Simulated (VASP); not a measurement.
# BiPO4 (P2_1/m) in VASP: single point with r2SCAN

Aim: the single point of BiPO4 with r2SCAN.

Program: VASP 6.6.1. These are calculated values, not measurements. Logs are shortened: lines on timing, memory, paths and dates and some standing lists are left out, and cuts for length are marked.

## Step 1: The cell of the first run

It takes space group P2_1/m (No. 11, monoclinic). The conventional cell has a = 4.709 Å, b = 7.073 Å, c = 4.871 Å, α = 90.00°, β = 96.24°, γ = 90.00°. Within 2.9 Å of Bi (site symmetry m) lie 8 O at 2.18 to 2.86 Å. Within 2.0 Å of P (site symmetry m) lie 4 O at 1.53 to 1.55 Å. Within 2.2 Å of O (site symmetry m) lie 1 P at 1.55 Å and 1 Bi at 2.18 Å. Within 2.0 Å of O (site symmetry m) lie 1 P at 1.53 Å. O (site symmetry 1) has 1 P at 1.54 Å within 2.1 Å.

## Step 2: Single point, r2SCAN

Contents of POSCAR:

```
BiPO4
1.0
    4.7090000000      0.0000000000      0.0000000000
    0.0000000000      7.0730000000      0.0000000000
   -0.5294454425      0.0000000000      4.8421409029
Bi P O
2 2 8
Direct
    0.1649166619      0.7500000000      0.1375081822
    0.8350833381      0.2500000000      0.8624918178
    0.3079813141      0.2500000000      0.3742077107
    0.6920186859      0.7500000000      0.6257922893
    0.2369304934      0.2500000000      0.6770108465
    0.7630695066      0.7500000000      0.3229891535
    0.3651782340      0.7500000000      0.6061505741
    0.6348217660      0.2500000000      0.3938494259
    0.1753072584      0.4203437256      0.2096047843
    0.8246927416      0.9203437256      0.7903952157
    0.8246927416      0.5796562744      0.7903952157
    0.1753072584      0.0796562744      0.2096047843
```

Contents of INCAR.step1:

```
SYSTEM = BiPO4
PREC = Accurate ; ENCUT = 520
ISMEAR = -1 ; SIGMA = 0.02
LREAL = .FALSE. ; LASPH = .TRUE.
NELM = 100 ; NBANDS = 56
GGA = PE ; ALGO = Normal
EDIFF = 1E-4 ; LWAVE = .TRUE.
LCHARG = .FALSE.
```

Contents of INCAR.step2:

```
SYSTEM = BiPO4
PREC = Accurate ; ENCUT = 520
EDIFF = 1E-7 ; ISMEAR = -1
SIGMA = 0.02 ; LREAL = .FALSE.
LASPH = .TRUE. ; NELM = 100
ALGO = Normal ; ISIF = 2
LWAVE = .FALSE. ; LCHARG = .TRUE.
METAGGA = R2SCAN ; LMIXTAU = .TRUE.
LELF = .TRUE. ; LVHAR = .TRUE.
NBANDS = 56 ; ISTART = 1
```

Contents of KPOINTS:

```
Automatic mesh
0
G
  6 4 6
  0 0 0
```

Potentials or basis: VASP PAW PBE potentials, release 64 (Bi_d, P, O).

Run with:

```sh
$ cat potpaw_PBE.64/Bi_d/POTCAR potpaw_PBE.64/P/POTCAR potpaw_PBE.64/O/POTCAR > POTCAR
$ cp INCAR.step1 INCAR
$ mpirun -np 1 vasp_std > vasp.out
$ cp INCAR.step2 INCAR
$ mpirun -np 1 vasp_std > vasp.out
```

OUTCAR:

```text
SYSTEM = BiPO4
   PREC = Accurate
   ENCUT = 520
   EDIFF = 1E-7
   ISMEAR = -1
   LREAL = .FALSE.
   LASPH = .TRUE.
   NELM = 100
   ISIF = 2
   METAGGA = R2SCAN
   ISTART = 1

 ion  position               nearest neighbor table
   1  0.165  0.750  0.138-   6 2.18   9 2.36  12 2.36   7 2.37  11 2.51  10 2.51   7 2.85   6 2.86
                             4 3.16   4 3.25   4 3.43
   2  0.835  0.250  0.862-   5 2.18  10 2.36  11 2.36   8 2.37   9 2.51  12 2.51   8 2.85   5 2.86
                             3 3.16   3 3.25   3 3.43
   3  0.308  0.250  0.374-   8 1.53   9 1.54  12 1.54   5 1.55   2 3.16   2 3.25   2 3.43
   4  0.692  0.750  0.626-   7 1.53  10 1.54  11 1.54   6 1.55   1 3.16   1 3.25   1 3.43
   5  0.237  0.250  0.677-   3 1.55   2 2.18   2 2.86
   6  0.763  0.750  0.323-   4 1.55   1 2.18   1 2.86
   7  0.365  0.750  0.606-   4 1.53   1 2.37   1 2.85
   8  0.635  0.250  0.394-   3 1.53   2 2.37   2 2.85
   9  0.175  0.420  0.210-   3 1.54   1 2.36   2 2.51
  10  0.825  0.920  0.790-   4 1.54   2 2.36   1 2.51
  11  0.825  0.580  0.790-   4 1.54   2 2.36   1 2.51
  12  0.175  0.080  0.210-   3 1.54   1 2.36   2 2.51

  LATTYP: Found a simple monoclinic cell.
 ALAT       =     4.7090000000
 B/A-ratio  =     1.5020174135
 C/A-ratio  =     1.0344022085
 COS(beta)  =    -0.1086933776

  Lattice vectors:

 A1 = (   4.7090000000,   0.0000000000,   0.0000000000)
 A2 = (   0.0000000000,   7.0730000000,   0.0000000000)
 A3 = (  -0.5294454425,   0.0000000000,   4.8421409029)

Analysis of symmetry for initial positions (statically):
=====================================================================
 Subroutine PRICEL returns:
 Original cell was already a primitive cell.

 Routine SETGRP: Setting up the symmetry group for a
 simple monoclinic supercell.

 Subroutine GETGRP returns: Found  4 space group operations
 (whereof  2 operations were pure point group operations)
 out of a pool of  4 trial point group operations.

The static configuration has the point symmetry S_2 .
 The point group associated with its full space group is C_2h.

Analysis of symmetry for dynamics (positions and initial velocities):
=====================================================================
 Subroutine PRICEL returns:
 Original cell was already a primitive cell.

 Routine SETGRP: Setting up the symmetry group for a
 simple monoclinic supercell.

 Subroutine GETGRP returns: Found  4 space group operations
 (whereof  2 operations were pure point group operations)
 out of a pool of  4 trial point group operations.

The dynamic configuration has the point symmetry S_2 .
 The point group associated with its full space group is C_2h.

 Subroutine INISYM returns: Found  4 space group operations
 (whereof  2 operations are pure point group operations),
 and found     1 'primitive' translations

----------------------------------------------------------------------------------------

                                     Primitive cell

  volume of cell :     161.2760

  direct lattice vectors                    reciprocal lattice vectors
     4.709000000  0.000000000  0.000000000     0.212359312  0.000000000  0.023219620
     0.000000000  7.073000000  0.000000000     0.000000000  0.141382723  0.000000000
    -0.529445443  0.000000000  4.842140903     0.000000000  0.000000000  0.206520219

  length of vectors
     4.709000000  7.073000000  4.871000000     0.213624971  0.141382723  0.206520219

  position of ions in fractional coordinates (direct lattice)
     0.164916662  0.750000000  0.137508182
     0.835083338  0.250000000  0.862491818
     0.307981314  0.250000000  0.374207711
     0.692018686  0.750000000  0.625792289
     0.236930493  0.250000000  0.677010846
     0.763069507  0.750000000  0.322989154
     0.365178234  0.750000000  0.606150574
     0.634821766  0.250000000  0.393849426
     0.175307258  0.420343726  0.209604784
     0.824692742  0.920343726  0.790395216
     0.824692742  0.579656274  0.790395216
     0.175307258  0.079656274  0.209604784

  ion indices of the primitive-cell ions
   primitive index   ion index
                 1           1
                 2           2
                 3           3
                 4           4
                 5           5
                 6           6
                 7           7
                 8           8
                 9           9
                10          10
                11          11
                12          12

----------------------------------------------------------------------------------------

 KPOINTS: Automatic mesh

Automatic generation of k-mesh.
 Grid dimensions read from file:
 generate k-points for:    6    4    6

 Generating k-lattice:

  Cartesian coordinates                     Fractional coordinates (reciprocal lattice)
     0.035393219  0.000000000  0.003869937     0.166666667  0.000000000 -0.000000000
     0.000000000  0.035345681  0.000000000     0.000000000  0.250000000  0.000000000
     0.000000000  0.000000000  0.034420037     0.000000000  0.000000000  0.166666667

  Length of vectors
     0.035604162  0.035345681  0.034420037

  Shift w.r.t. Gamma in fractional coordinates (k-lattice)
     0.000000000  0.000000000  0.000000000

 Subroutine IBZKPT returns following result:
 ===========================================

 Found     60 irreducible k-points:

 Following reciprocal coordinates:
            Coordinates               Weight
  0.000000  0.000000  0.000000      1.000000
  0.166667  0.000000 -0.000000      2.000000
  0.333333  0.000000  0.000000      2.000000
  0.500000  0.000000 -0.000000      1.000000
  0.000000  0.250000  0.000000      2.000000
  0.166667  0.250000 -0.000000      4.000000
[... 16 lines left out ...]
 -0.333333  0.250000  0.166667      4.000000
 -0.166667  0.250000  0.166667      4.000000
 [... further k-points ...]
   k-points           NKPTS =     60   k-points in BZ     NKDIM =     60   number of bands    NBANDS=     56
   number of dos      NEDOS =    301   number of ions     NIONS =     12
   total plane-waves  NPLWV =  69984
   dimension x,y,z NGX =    36 NGY =   54 NGZ =   36
   dimension x,y,z NGXF=    72 NGYF=  108 NGZF=   72
   ions per type =               2   2   8
   NGX,Y,Z   is equivalent  to a cutoff of  12.71, 12.69, 12.29 a.u.
   NGXF,Y,Z  is equivalent  to a cutoff of  25.42, 25.38, 24.57 a.u.
 SYSTEM =  BiPO4
   PREC   = accura    normal or accurate (medium, high low for compatibility)
   ISTART =      1    job   : 0-new  1-cont  2-samecut
   ICHARG =      0    charge: 1-file 2-atom 10-const
   ISPIN  =      1    spin polarized calculation?
   LNONCOLLINEAR =      F non collinear calculations
   LSORBIT =      F    spin-orbit coupling
   LASPH  =      T    aspherical Exc in radial PAW
   ENCUT  =  520.0 eV  38.22 Ry    6.18 a.u.   8.76 13.15  9.06*2*pi/ulx,y,z
   NELM   =    100;   NELMIN=  2; NELMDL=  0     # of ELM steps
   EDIFF  = 0.1E-06   stopping-criterion for ELM
   LREAL  =      F    real-space projection
   EDIFFG = 0.1E-05   stopping-criterion for IOM
   NSW    =      0    number of steps for IOM
   IBRION =     -1    ionic relax: 0-MD 1-quasi-New 2-CG
   NFREE  =      0    steps in history (QN), initial steepest desc. (CG)
   ISIF   =      2    stress and relaxation
   ISYM   =      2    0-nonsym 1-usesym 2-fastsym
   POTIM  = 0.5000    time-step for ionic-motion
   TEBEG  =    0.0;   TEEND  =   0.0 temperature during run
   PSTRESS=    0.0 pullay stress
   NELECT =      88.0000    total number of electrons
   NUPDOWN=      -1.0000    fix difference up-down
   EMIN   =  10.00;   EMAX   =-10.00  energy-range for DOS
   EFERMI =   0.00;   METHOD = LEGACY
   ISMEAR =    -1;   SIGMA  =   0.02  broadening in eV -4-tet -1-fermi 0-gaus
   EFERMI_NEDOS =   21; number of points for ismear=-14 and -15
   IALGO  =     38    algorithm
   IMIX   =      4    mixing-type and parameters
     AMIX     =   0.40;   BMIX     =  1.00
     AMIX_MAG =   1.60;   BMIX_MAG =  1.00
  volume/ion in A,a.u.               =      13.44        90.70
  Fermi-wavevector in a.u.,A,eV,Ry     =   1.337763  2.528005 24.349115  1.789609
  Thomas-Fermi vector in A             =   2.466286
   LORBIT       =      0    0 simple, 1 ext, 2 COOP (PROOUT), +10 PAW based schemes
   METAGGA = R2SCAN    functional components
   LHFCALC =     F    Hartree Fock is set to
   AEXX    =    0.0000 exact exchange contribution
   IVDW    =     0    specifies the selected vdW correction
   LEPSILON=     F    determine dielectric tensor
   LRPA    =     F    only Hartree local field effects (RPA)
 non-spin polarized calculation
  energy-cutoff  :      520.00
  volume of cell :      161.28
 maximum number of plane-waves:      4364
   NGX = 17   NGY = 27   NGZ = 19

 number of electron      87.9999985 magnetization

 Free energy of the ion-electron system (eV)
  ---------------------------------------------------
  ext. energy  EPLUGINS =         0.00000000
  ---------------------------------------------------
  free energy    TOTEN  =      -208.10012752 eV

  energy without entropy =     -208.10012752  energy(sigma->0) =     -208.10012752

 E-fermi :   3.8595     XC(G=0): -10.7237

 val. band max:        3.3628757276   @ k =   0.0000   0.5000   0.5000
 cond. band min:       7.8603041854   @ k =   0.0000   0.0000   0.5000
 fundamental gap:      4.4974284578
 Fermi energy:         3.8595440784

 k-point     1 :       0.0000    0.0000    0.0000
  band No.  band energies     occupation
      1     -19.2940      2.00000
      2     -19.1414      2.00000
      3     -19.0914      2.00000
      4     -19.0224      2.00000
      5     -18.9550      2.00000
      6     -18.9498      2.00000
[... 48 lines left out ...]
     55      14.5380      0.00000
     56      14.7816      0.00000

 k-point     2 :       0.1667    0.0000   -0.0000
  band No.  band energies     occupation
      1     -19.2700      2.00000
      2     -19.1384      2.00000
      3     -19.1056      2.00000
      4     -19.0139      2.00000
      5     -18.9557      2.00000
      6     -18.9501      2.00000
[... 48 lines left out ...]
     55      14.6633      0.00000
     56      14.6829      0.00000

 k-point     3 :       0.3333    0.0000    0.0000
  band No.  band energies     occupation
      1     -19.2117      2.00000
      2     -19.1351      2.00000
      3     -19.1151      2.00000
      4     -19.0308      2.00000
      5     -18.9571      2.00000
      6     -18.9507      2.00000
[... 1172 lines left out ...]
 k-point    23 :      -0.3333    0.2500    0.1667
  band No.  band energies     occupation
      1     -19.2396      2.00000
      2     -19.1795      2.00000
      3     -19.1067      2.00000
      4     -19.0376      2.00000
      5     -18.9458      2.00000
      6     -18.9440      2.00000
[... 48 lines left out ...]
     55      14.2765      0.00000
     56      14.4106      0.00000

 k-point    24 :      -0.1667    0.2500    0.1667
  band No.  band energies     occupation
      1     -19.2579      2.00000
      2     -19.1492      2.00000
      3     -19.1240      2.00000
      4     -19.0439      2.00000
      5     -18.9463      2.00000
      6     -18.9427      2.00000
[... 48 lines left out ...]
     55      14.1578      0.00000
     56      14.5392      0.00000

 [... further k-points ...]

------------------------ aborting loop because EDIFF is reached ----------------------------------------

  FORCE on cell =-STRESS in cart. coord.  units (eV):
  Direction    XX          YY          ZZ          XY          YZ          ZX
  --------------------------------------------------------------------------------------
  -------------------------------------------------------------------------------------
  Total        0.1433647      0.5643809     -0.1318672      0.0000000      0.0000000     -0.3627590
  in kB        1.4242392      5.6067748     -1.3100195      0.0000000      0.0000000     -3.6037862
  external PRESSURE =       1.9069981 kB  Pullay stress =       0.0000000 kB

 VOLUME and BASIS-vectors are now :
 -----------------------------------------------------------------------------
  energy-cutoff  :      520.00
  volume of cell :      161.28
      direct lattice vectors                 reciprocal lattice vectors
     4.709000000  0.000000000  0.000000000     0.212359312  0.000000000  0.023219620
     0.000000000  7.073000000  0.000000000     0.000000000  0.141382723  0.000000000
    -0.529445443  0.000000000  4.842140903     0.000000000  0.000000000  0.206520219

 POSITION                                       TOTAL-FORCE (eV/Angst)
 -----------------------------------------------------------------------------------
      0.70379      5.30475      0.66583         0.052303      0.000000     -0.053698
      3.47577      1.76825      4.17631        -0.052303      0.000000      0.053698
      1.25216      1.76825      1.81197        -0.015025      0.000000     -0.011833
      2.92739      5.30475      3.03017         0.015025      0.000000      0.011833
      0.75727      1.76825      3.27818         0.081178      0.000000     -0.124352
      3.42229      5.30475      1.56396        -0.081178      0.000000      0.124352
      1.39870      5.30475      2.93507         0.101364      0.000000      0.030383
      2.78085      1.76825      1.90707        -0.101364      0.000000     -0.030383
      0.71455      2.97309      1.01494         0.048354     -0.092748      0.067836
      3.46501      6.50959      3.82721        -0.048354     -0.092748     -0.067836
      3.46501      4.09991      3.82721        -0.048354      0.092748     -0.067836
      0.71455      0.56341      1.01494         0.048354      0.092748      0.067836
 -----------------------------------------------------------------------------------
    total drift:                                0.000000     -0.000000      0.000000

  FREE ENERGIE OF THE ION-ELECTRON SYSTEM (eV)
  ---------------------------------------------------
  free  energy   TOTEN  =      -208.1001275237 eV

  energy  without entropy=     -208.1001275237  energy(sigma->0) =     -208.10012752
```

It took 18 min on 1 thread of AMD EPYC 9R45 (Zen 5), shared host; peak memory 0.52 GiB.

Results:

| Quantity | Value |
| --- | --- |
| Free energy | -208.1001 eV |
| Pressure | 0.2 GPa |
| Largest force | 0.149 eV/Å |
| Band gap on the k mesh | 4.50 eV (least direct gap 4.77 eV) |

Forces on the atoms (eV/Å):
```
Bi   0.052  0.000 -0.054
Bi  -0.052  0.000  0.054
P   -0.015  0.000 -0.012
P    0.015  0.000  0.012
O    0.081  0.000 -0.124
O   -0.081  0.000  0.124
O    0.101  0.000  0.030
O   -0.101  0.000 -0.030
O    0.048 -0.093  0.068
O   -0.048 -0.093 -0.068
O   -0.048  0.093 -0.068
O    0.048  0.093  0.068
```

Caveat: the PAW data sets were made with another functional, which shifts forces and pressure a little; spin-orbit coupling is left out, which moves the levels of the heavy elements.
